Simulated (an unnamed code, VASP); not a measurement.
# Cross-check of Ni2P (P-62m) between VASP and the unnamed code, part 2 of 2

Wanted: the spread between two codes on one cell, functional and k mesh. The cell is taken from a series of runs on this material, whose earlier steps may have relaxed, scaled, displaced or heated it; both programs get it as it stands.

VASP 6.6.1 and the unnamed code.

So far: The structure; VASP: relaxation of cell and atoms, PBEsol.

## (3) the unnamed code: relaxation of cell and atoms, PBEsol

Level of this step: the unnamed code beside VASP: Kohn-Sham DFT, plane waves, PBEsol (unnamed code).

The unnamed code runs on its default PAW (the set named soft_2) files.

The same cell, functional, mesh and smearing now go to the unnamed code.

The input, input.yaml:

```yaml
crystal:
  lattice:
    - [5.819652, 0.0, 0.0]
    - [-2.909826, 5.0399665, 0.0]
    - [0.0, 0.0, 3.3358236]
  atoms:
    - { symbol: Ni, position: [0.60029103, 0.0, 0.5] }
    - { symbol: Ni, position: [0.0, 0.60029103, 0.5] }
    - { symbol: Ni, position: [0.74019488, 0.74019488, 0.0] }
    - { symbol: Ni, position: [0.0, 0.25980512, 0.0] }
    - { symbol: Ni, position: [0.39970897, 0.39970897, 0.5] }
    - { symbol: Ni, position: [0.25980512, 0.0, 0.0] }
    - { symbol: P, position: [0.33333333, 0.66666667, 0.0] }
    - { symbol: P, position: [0.0, 0.0, 0.5] }
    - { symbol: P, position: [0.66666667, 0.33333333, 0.0] }
basis:
  ecutwfc: 420
  xc_grid: 2
hamiltonian:
  xc: pbesol
kpoints:
  mp_grid: { grid: [8, 8, 12] }
scf:
  occupations: { method: fermi_dirac, width: 0.05 }
  max_iter: 150
output:
  forces: true
  stress: true
relax:
  f_tol: 0.01
  max_steps: 60
  cell: {}
checkpoint:
  write: "../pbesol.run"
  compress: false
  write_wavefunctions: false
  write_every: 100000
```

Run with:

```console
> dft run input.yaml --threads 1 --pin off --max-ram 2355MiB --backend cpu --events-out ev --progress --plain --runs-dir out
```

Numbers of over 12 decimals in the logs are rounded to 6 here.

Log:

```text
Engine: dft, aarch64-unknown-linux-gnu
Pseudopotentials: kind: paw
Pseudopotential: Ni, paw, valence charge 18, recommended cutoff 420 eV (normal), Ni.paw
Pseudopotential: P, paw, valence charge 5, recommended cutoff 420 eV (normal), P.paw
Functional definition: PBEsol
  exchange = pbesol_x
  correlation = pbesol_c
Crystal: 9 atoms, lattice volume = 97.843 Å³
Basis set: ecut = 420 eV, 1931 PW (Γ), exchange–correlation on 80×80×48 points (8 copies of the dense FFT grid, shifted against one another)
Bands: 74, of which v1, the nominal top of the filled ones, is band 62 counted from 1 (61 counted from 0)
Symmetry: 12 space group operations
Space group: P-62m (ITA 189), of the structure as read, at distance tolerance 4.6e-5 Å
k-points: 70 of 768 (time reversal used)
Non-local potential: Ni, projectors of the file, l = 0: 3, l = 1: 2, l = 2: 3, l = 3: 1
Non-local potential: P, projectors of the file, l = 0: 2, l = 1: 2, l = 2: 2
PAW form: soft (Blöchl's): semilocal exchange-correlation on the pseudo side does not see the compensation charge
PAW frozen core: Ni, regenerated for the run's functional, and the local potential with it (the file was generated under x = pbe(κ = 0.804, μ = 0.219515), c = pbe(β = 0.066725))
PAW frozen core: P, regenerated for the run's functional, and the local potential with it (the file was generated under x = pbe(κ = 0.804, μ = 0.219515), c = pbe(β = 0.066725))
PAW one-centre angular grid: Ni, 590 points (default); XC on 64 Gauss nodes
PAW one-centre angular grid: P, 110 points (default); XC on 64 Gauss nodes
Initial density: superposition of atomic densities (neutral atoms: chi_scale 0, normalization atom), corrected by the library's trained network
Initial wavefunctions: pseudopotential atomic-orbital guess
Functional: x = pbesol(κ = 0.804, μ = 0.123457), c = pbesol(β = 0.046)
SCF iter   1: F=—  HF=-37055.097346 eV  |F-HF|=—  |Δ(HF+E_count)|=         —  Δρ=2.23e-2  dr2=2.72e-1  ethr=1.77e-3  ⟨swp⟩=5.5  Hψ=18646  notcnv=0  defer=25
preconditioner: auto → Kerker (q_TF=auto, 2.834 Å⁻¹)  [metal: Δε(μ)=0.025 eV  Ē_g=7.821 eV  σ=0.050 eV  W_gap=0.13  n_scr=32 (ndim 8)  ℏωp=32.5 eV  f_vac=0.000  D(μ)=5.81/eV (n_scr^D=56)]
SCF iter   2: F=—  HF=-37055.051057 eV  |F-HF|=—  |Δ(HF+E_count)|=   4.63e-2  Δρ=5.57e-3  dr2=2.18e-2  ethr=2.21e-4  ⟨swp⟩=2.5  Hψ=9396  notcnv=0  defer=234
SCF iter   3: F=—  HF=-37055.047234 eV  |F-HF|=—  |Δ(HF+E_count)|=   3.82e-3  Δρ=1.81e-3  dr2=3.75e-3  ethr=1.77e-5  ⟨swp⟩=1.4  Hψ=5114  notcnv=0  defer=234
SCF iter   4: F=—  HF=-37055.046382 eV  |F-HF|=—  |Δ(HF+E_count)|=   8.52e-4  Δρ=4.07e-4  dr2=2.62e-4  ethr=3.05e-6  ⟨swp⟩=2.2  Hψ=7151  notcnv=0  defer=234
SCF iter   5: F=—  HF=-37055.046372 eV  |F-HF|=—  |Δ(HF+E_count)|=   1.05e-5  Δρ=1.05e-4  dr2=2.42e-5  ethr=2.13e-7  ⟨swp⟩=2.2  Hψ=7450  notcnv=0  defer=234
SCF iter   6: F=—  HF=-37055.046403 eV  |F-HF|=—  |Δ(HF+E_count)|=   3.09e-5  Δρ=3.88e-5  dr2=1.82e-6  ethr=1.97e-8  ⟨swp⟩=2.0  Hψ=6781  notcnv=0  defer=234
SCF iter   7: F=—  HF=-37055.046403 eV  |F-HF|=—  |Δ(HF+E_count)|=   7.91e-8  Δρ=1.01e-5  dr2=1.15e-7  ethr=1.48e-9  ⟨swp⟩=2.2  Hψ=7656  notcnv=0  defer=234
SCF iter   8: F=-37055.046403 eV  HF=-37055.046403 eV  |F-HF|=2.05e-8  |Δ(HF+E_count)|=   1.28e-8  Δρ=5.78e-6  dr2=2.08e-8  ethr=8.13e-11  ⟨swp⟩=4.0  Hψ=18158  notcnv=0
SCF 1 converged in 8 iterations: F = -37055.046403 eV  dr2 = 2.08e-8
  greatest PAW one-centre occupation: 1.001 electrons in one spin orbital (limit 2), on the Ni atom at site 1 (counted from 0), in its partial waves of l = 1
relax step   1: F+E_penalty+E_count = -37055.04640264 eV  Δ(F+E_penalty+E_count) = +0.000e0 eV  max|allowed force component| = 4.215e-2 eV/Å  Δτ_max = 0.0000 Å  P = -2.235 GPa  Ω = 97.843 Å³  (8 SCF iters, dr2 threshold 1.00e-7 eV, accepted)
[...]
relax step   2: F+E_penalty+E_count = -37055.05221398 eV  Δ(F+E_penalty+E_count) = -5.811e-3 eV  max|allowed force component| = 3.141e-2 eV/Å  Δτ_max = 0.0006 Å  P = -1.073 GPa  Ω = 97.315 Å³  energy of the carried Pulay correction = +2.071e-4 eV  (6 SCF iters, dr2 threshold 9.00e-7 eV, accepted)
[...]
relax step   3: F+E_penalty+E_count = -37055.05414516 eV  Δ(F+E_penalty+E_count) = -1.931e-3 eV  max|allowed force component| = 6.674e-3 eV/Å  Δτ_max = 0.0011 Å  P = +0.032 GPa  Ω = 96.823 Å³  energy of the carried Pulay correction = +4.009e-4 eV  (6 SCF iters, dr2 threshold 9.00e-7 eV, accepted)
[...]
relax step   4: F+E_penalty+E_count = -37055.05414877 eV  Δ(F+E_penalty+E_count) = -3.612e-6 eV  max|allowed force component| = 2.472e-3 eV/Å  Δτ_max = 0.0002 Å  P = +0.006 GPa  Ω = 96.833 Å³  energy of the carried Pulay correction = +3.972e-4 eV  (6 SCF iters, dr2 threshold 6.42e-9 eV, accepted)
[...]
relax step   5: F+E_penalty+E_count = -37055.05376330 eV  Δ(F+E_penalty+E_count) = +3.855e-4 eV  max|allowed force component| = 2.465e-3 eV/Å  Δτ_max = 0.0000 Å  P = +0.007 GPa  Ω = 96.833 Å³  stress off target by 1.51e-2 GPa  SCF on the basis re-selected at this cell (its energy is not comparable with the rows above)  (6 SCF iters)
basis re-selected at this cell: Δ(F+E_penalty+E_count) = +3.855e-4 eV, ΔP = +0.001 GPa vs the last step (what re-selecting the basis moved, of the pressure what is left beyond the Pulay correction that the steps carried, after the strain that the cell walked since its last selection, with what the two solves' SCF thresholds leave and, on support functions, any second-order correction that the steps lacked; it is no m [...]
SCF converged after 6 iterations
Free energy (F): -37055.053763 eV
Harris-Foulkes:  -37055.053763 eV  (|F-HF|=0.00e0)
Internal energy: -37055.007411 eV  (E = F + TS)
E sigma→0 (E₀):  -37055.030587 eV
Entropy (-TS):   -0.046353 eV (-5.150 meV/atom)
Fermi energy:    18.106325 eV
--- Per-component energies (eV) ---
  E_band       = -1636.078967
  E_kinetic    = 1939.415138
  E_local      = -23273.646388  (includes V_loc(G=0)·N_el)
  E_nonlocal   = 3937.832585
  E_hartree    = 9904.990240
  E_xc         = -700.920444
  E_vxc        = -852.735329  (∫ρ·V_xc dr)
  E_paw        = -11250.072633  (= ΣΔE_a)
  E_vpaw       = -3196.928075  (= ΣTr[D̂ρ^β])
  E_aug_tail   = 0.002710  (compensation charges beyond the density's cutoff)
  E_ewald      = -17613.930640
  E_core_change = 1.322021  (= ΣΔE_core)
  E_smearing   = -0.046353  (= −TS)
  E_closure    = 0.000000  (closes the sum)
  Σ components = -37055.053763   (vs F -37055.053763, Δ=0.00e0)
--- Forces (eV/Å), atoms counted from 1 ---
  atom   1  Ni    -0.00167617    -0.00000000    -0.00000000
  atom   2  Ni     0.00083808    -0.00145160     0.00000000
  atom   3  Ni     0.00123245     0.00213467     0.00000000
  atom   4  Ni     0.00123245    -0.00213467    -0.00000000
  atom   5  Ni     0.00083808     0.00145160    -0.00000000
  atom   6  Ni    -0.00246490    -0.00000000     0.00000000
  atom   7  P     -0.00000000    -0.00000000     0.00000000
  atom   8  P     -0.00000000    -0.00000000    -0.00000000
  atom   9  P     -0.00000000     0.00000000    -0.00000000
  max |Σ_I F_I| component: 1.85e-16 eV/Å
--- Stress (GPa, compression-positive) ---
        0.015130       0.000000      -0.000000
        0.000000       0.015130      -0.000000
       -0.000000      -0.000000      -0.010365
  P = ⅓ Tr σ = 0.0066 GPa (0.066 kbar)
--- Relaxed structure (4 steps of the walk, 4 accepted, 1 SCFs on fresh bases) ---
  F+E_penalty+E_count = -37055.05376330 eV   max|allowed force component| = 2.465e-3 eV/Å   (the final SCF, on the basis selected at the relaxed cell)
  cell:  # Å, volume = 96.8328 Å³
    - [5.804391, 0, 0.0]
    - [-2.902196, 5.026750, 0.0]
    - [0.0, 0.0, 3.318781]
  atoms:
    - { symbol: Ni, position: [0.600490, 0, 0.500000] }
    - { symbol: Ni, position: [0.0, 0.600490, 0.500000] }
    - { symbol: Ni, position: [0.740494, 0.740494, 0.0] }
    - { symbol: Ni, position: [2.7755575615628914e-17, 0.259506, 0.0] }
    - { symbol: Ni, position: [0.399510, 0.399510, 0.500000] }
    - { symbol: Ni, position: [0.259506, 0, 0.0] }
    - { symbol: P, position: [0.333333, 0.666667, 0.0] }
    - { symbol: P, position: [0, 0, 0.500000] }
    - { symbol: P, position: [0.666667, 0.333333, 0.0] }
```

Wall time 4 min (1 thread of Arm Neoverse V1, shared host).

## (4) Comparison

Known differences besides the potentials themselves: the data sets hold 123 valence electrons in the unnamed code (on its default PAW (the set named soft_2) files) and 75 in VASP; the cutoff is 420 eV in the unnamed code and 600 eV in VASP; the unnamed code makes its cores anew for this functional, VASP keeps those of its PBE data sets; the unnamed code adds a Pulay correction to the stress that steers its cell, VASP none. Total energies have different zeros and are not compared.

The two programs side by side:

```csv
quantity,unnamed code,VASP,difference
volume (Å³),96.83,96.92,-0.09 %
"edge a after relaxation, in the typed setting (Å)",5.804,5.807,-0.05 %
"edge c after relaxation, in the typed setting (Å)",3.319,3.318,+0.01 %
```

## (5) Outcome

```yaml
difference_in_volume_relaxation_of_cell_and_atoms_pbesol: -0.089 %
```

The difference in volume is -0.089 % (relaxation of cell and atoms, PBEsol), within the 1.2 % picked in this series as the mark of a large difference, as far as the stopping tolerances let one tell. The data sets hold unlike numbers of valence electrons (123 in the unnamed code and 75 in VASP), so part of the differences may come from the potentials. Such differences can come from data sets, numerical settings and the points named under the comparisons, not from the functional's error against experiment.

[Lines on the potential files, build, host, timing and source positions are cut from VASP's logs without a mark.]

[Logs are printed without paths, hosts, clocks, repeated set-up lines and the standing remarks that a program may print on its own settings, such as how far it seeks lower states.]

[Hosts, paths, dates, database ids (printed as entryN), source tags and the programs' standing remarks are cut or masked in the printed files.]

[VASP runs that did not converge can be left out without a line of their own.]
